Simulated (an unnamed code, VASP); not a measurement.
# GeSe: VASP beside the unnamed code, part 2 of 2

Aim: how closely do two programs agree when they are given the same cell, functional and k mesh? The cell is taken from a series of runs on this material, whose earlier steps may have relaxed, scaled, displaced or heated it; both programs get it as it stands.

VASP 6.6.1 and the unnamed code.

So far: The structure; the unnamed code: relaxation of cell and atoms, LDA; VASP: relaxation of cell and atoms, LDA.

## 3. VASP: relaxation of cell and atoms, LDA (continued)

Level of this step: LDA; plane waves and PAW (Ge_d, Se) (VASP).

Numbers of over 12 decimals in the logs are rounded to 6 here.

From OUTCAR (step 3):

```text
ion  position               nearest neighbor table
   1  0.119  0.750  0.893-   6 2.56   8 2.57   8 2.57
   2  0.619  0.750  0.607-   5 2.56   7 2.57   7 2.57
   3  0.381  0.250  0.393-   8 2.56   6 2.57   6 2.57
   4  0.881  0.250  0.107-   7 2.56   5 2.57   5 2.57
   5  0.856  0.750  0.508-   2 2.56   4 2.57   4 2.57
   6  0.356  0.750  0.992-   1 2.56   3 2.57   3 2.57
   7  0.644  0.250  0.008-   4 2.56   2 2.57   2 2.57
   8  0.144  0.250  0.492-   3 2.56   1 2.57   1 2.57

  LATTYP: Found a simple orthorhombic cell.
 ALAT       =     3.8264140000
 B/A-ratio  =     1.1006370455
 C/A-ratio  =     2.7718809308

 Subroutine GETGRP returns: Found  8 space group operations
 (whereof  2 operations were pure point group operations)

The static configuration has the point symmetry S_2 .
 The point group associated with its full space group is D_2h.

 Found     75 irreducible k-points:

   k-points           NKPTS =     75   k-points in BZ     NKDIM =     75   number of bands    NBANDS=     49

   dimension x,y,z NGX =    80 NGY =   28 NGZ =   32
   dimension x,y,z NGXF=   160 NGYF=   56 NGZF=   64

   ENCUT  =  500.0 eV  36.75 Ry    6.06 a.u.  19.34  6.98  7.68*2*pi/ulx,y,z

   NELECT =      80.0000    total number of electrons

 k-points in reciprocal lattice and weights: Automatic mesh
   0.00000000  0.00000000  0.00000000       0.004
   0.25000000  0.00000000  0.00000000       0.008
   0.50000000  0.00000000  0.00000000       0.004
   0.00000000  0.12500000  0.00000000       0.008
   0.25000000  0.12500000  0.00000000       0.016
   0.50000000  0.12500000  0.00000000       0.008
   0.00000000  0.25000000  0.00000000       0.008
   0.25000000  0.25000000  0.00000000       0.016
   0.50000000  0.25000000  0.00000000       0.008
[...]
0.25000000  0.50000000  0.50000000       0.008
   0.50000000  0.50000000  0.50000000       0.004

 average (electrostatic) potential at core
       1 -75.0659       2 -75.0659       3 -75.0659       4 -75.0659       5 -59.4948
       6 -59.4948       7 -59.4948       8 -59.4948

 E-fermi :   5.2622

 k-point     1 :       0.0000    0.0000    0.0000
  band No.  band energies     occupation
    ...
     36       3.0663      2.00000
     37       3.4997      2.00000
     38       3.7728      2.00000
     39       4.1186      2.00000
     40       4.6777      2.00000
     41       5.4169      0.00000
     42       7.7383      0.00000
     43       7.7476      0.00000
     44       7.7509      0.00000
     45       8.0884      0.00000
    ...

 k-point     2 :       0.2500    0.0000    0.0000
  band No.  band energies     occupation
    ...
     36       2.9105      2.00000
     37       3.0822      2.00000
     38       3.3905      2.00000
     39       4.2806      2.00000
     40       4.6598      2.00000
     41       6.3080      0.00000
     42       7.3925      0.00000
     43       7.4857      0.00000
     44       8.0217      0.00000
     45       8.3686      0.00000
    ...

 k-point     3 :       0.5000    0.0000    0.0000
  band No.  band energies     occupation
    ...
     36       2.6688      2.00000
     37       3.1061      2.00000
     38       3.1061      2.00000
     39       4.5220      2.00000
     40       4.5220      2.00000
     41       7.2900      0.00000
     42       7.2900      0.00000
     43       7.5431      0.00000
     44       7.5431      0.00000
     45       8.6906      0.00000
    ...

  Total       -0.0139820     -0.0076541     -0.0344047      0.0000000      0.0000000      0.0000000
  in kB       -0.1310023     -0.0717137     -0.3223485      0.0000000      0.0000000      0.0000000
  external PRESSURE =      -0.1750215 kB  Pullay stress =       0.0000000 kB

  energy-cutoff  :      500.00
  volume of cell :      171.00
      direct lattice vectors                 reciprocal lattice vectors
    10.606889924  0.000000000  0.000000000     0.094278342  0.000000000  0.000000000
     0.000000000  3.828824105 -0.000000000     0.000000000  0.261176793 -0.000000000
     0.000000000  0.000000000  4.210649068     0.000000000  0.000000000  0.237493076

 POSITION                                       TOTAL-FORCE (eV/Angst)
 -----------------------------------------------------------------------------------
      1.25464      2.87162      3.76218        -0.001720     -0.000000     -0.001007
      6.55809      2.87162      2.55380        -0.001720      0.000000      0.001007
      4.04880      0.95721      1.65685         0.001720     -0.000000     -0.001007
      9.35225      0.95721      0.44847         0.001720      0.000000      0.001007
      9.08281      2.87162      2.14168        -0.001234     -0.000000     -0.001865
      3.77937      2.87162      4.17430        -0.001234      0.000000      0.001865
      6.82752      0.95721      0.03635         0.001234     -0.000000     -0.001865
      1.52408      0.95721      2.06897         0.001234      0.000000      0.001865
 -----------------------------------------------------------------------------------
    total drift:                               -0.000245     -0.000069     -0.000850

  FREE ENERGIE OF THE ION-ELECTRON SYSTEM (eV)
  ---------------------------------------------------
  free  energy   TOTEN  =       -39.1504906045 eV

  energy  without entropy=      -39.1504906045  energy(sigma->0) =      -39.15049060

 reached required accuracy - stopping structural energy minimisation

 total charge
# of ion       s       p       d       tot
------------------------------------------
    1        1.319   0.829  10.033  12.180
    2        1.319   0.829  10.033  12.180
    3        1.319   0.829  10.033  12.180
    4        1.319   0.829  10.033  12.180
    5        1.481   2.318   0.039   3.838
    6        1.481   2.318   0.039   3.838
    7        1.481   2.318   0.039   3.838
    8        1.481   2.318   0.039   3.838
--------------------------------------------------
tot         11.198  12.586  40.289  64.073

[... 3 further parts left out ...]
```

## 4. Side by side

Known differences besides the potentials themselves: fixed occupations in the unnamed code, narrow Gaussian smearing in VASP; the data sets hold 120 valence electrons in the unnamed code (on its default PAW (the set named soft_2) files) and 80 in VASP; the cutoff is 420 eV in the unnamed code and 500 eV in VASP; VASP's log shows a relativistic correction to its local exchange, the unnamed code's none; the unnamed code adds a Pulay correction to the stress that steers its cell, VASP none. Total energies have different zeros and are not compared.

The two programs side by side:

| quantity | unnamed code | VASP | difference |
| --- | --- | --- | --- |
| volume (Å³) | 170.91 | 171.00 | -0.05 % |
| edge a after relaxation, in the typed setting (Å) | 10.605 | 10.607 | -0.02 % |
| edge b after relaxation, in the typed setting (Å) | 3.827 | 3.829 | -0.05 % |
| edge c after relaxation, in the typed setting (Å) | 4.211 | 4.211 | +0.02 % |

## 5. Summary of results

```yaml
difference_in_edge_b_after_relaxation_in_the_typed_setting_relaxation_of_cell_and_atoms_lda: -0.055 %
```

In words: The difference in edge b after relaxation, in the typed setting is -0.055 % (relaxation of cell and atoms, LDA), within the 1.2 % picked in this series as the mark of a large difference, as far as the stopping tolerances let one tell. The data sets hold unlike numbers of valence electrons (120 in the unnamed code and 80 in VASP), so part of the differences may come from the potentials. How closely two codes agree says nothing of how well the functional describes the real material.

[Lines on the potential files, build, host, timing and source positions are cut from VASP's logs without a mark.]

[Logs are printed without paths, hosts, clocks, repeated set-up lines and the standing remarks that a program may print on its own settings, such as how far it seeks lower states.]

[Hosts, paths, dates, database ids (printed as entryN), source tags and the programs' standing remarks are cut or masked in the printed files.]

[VASP runs that did not converge can be left out without a line of their own.]
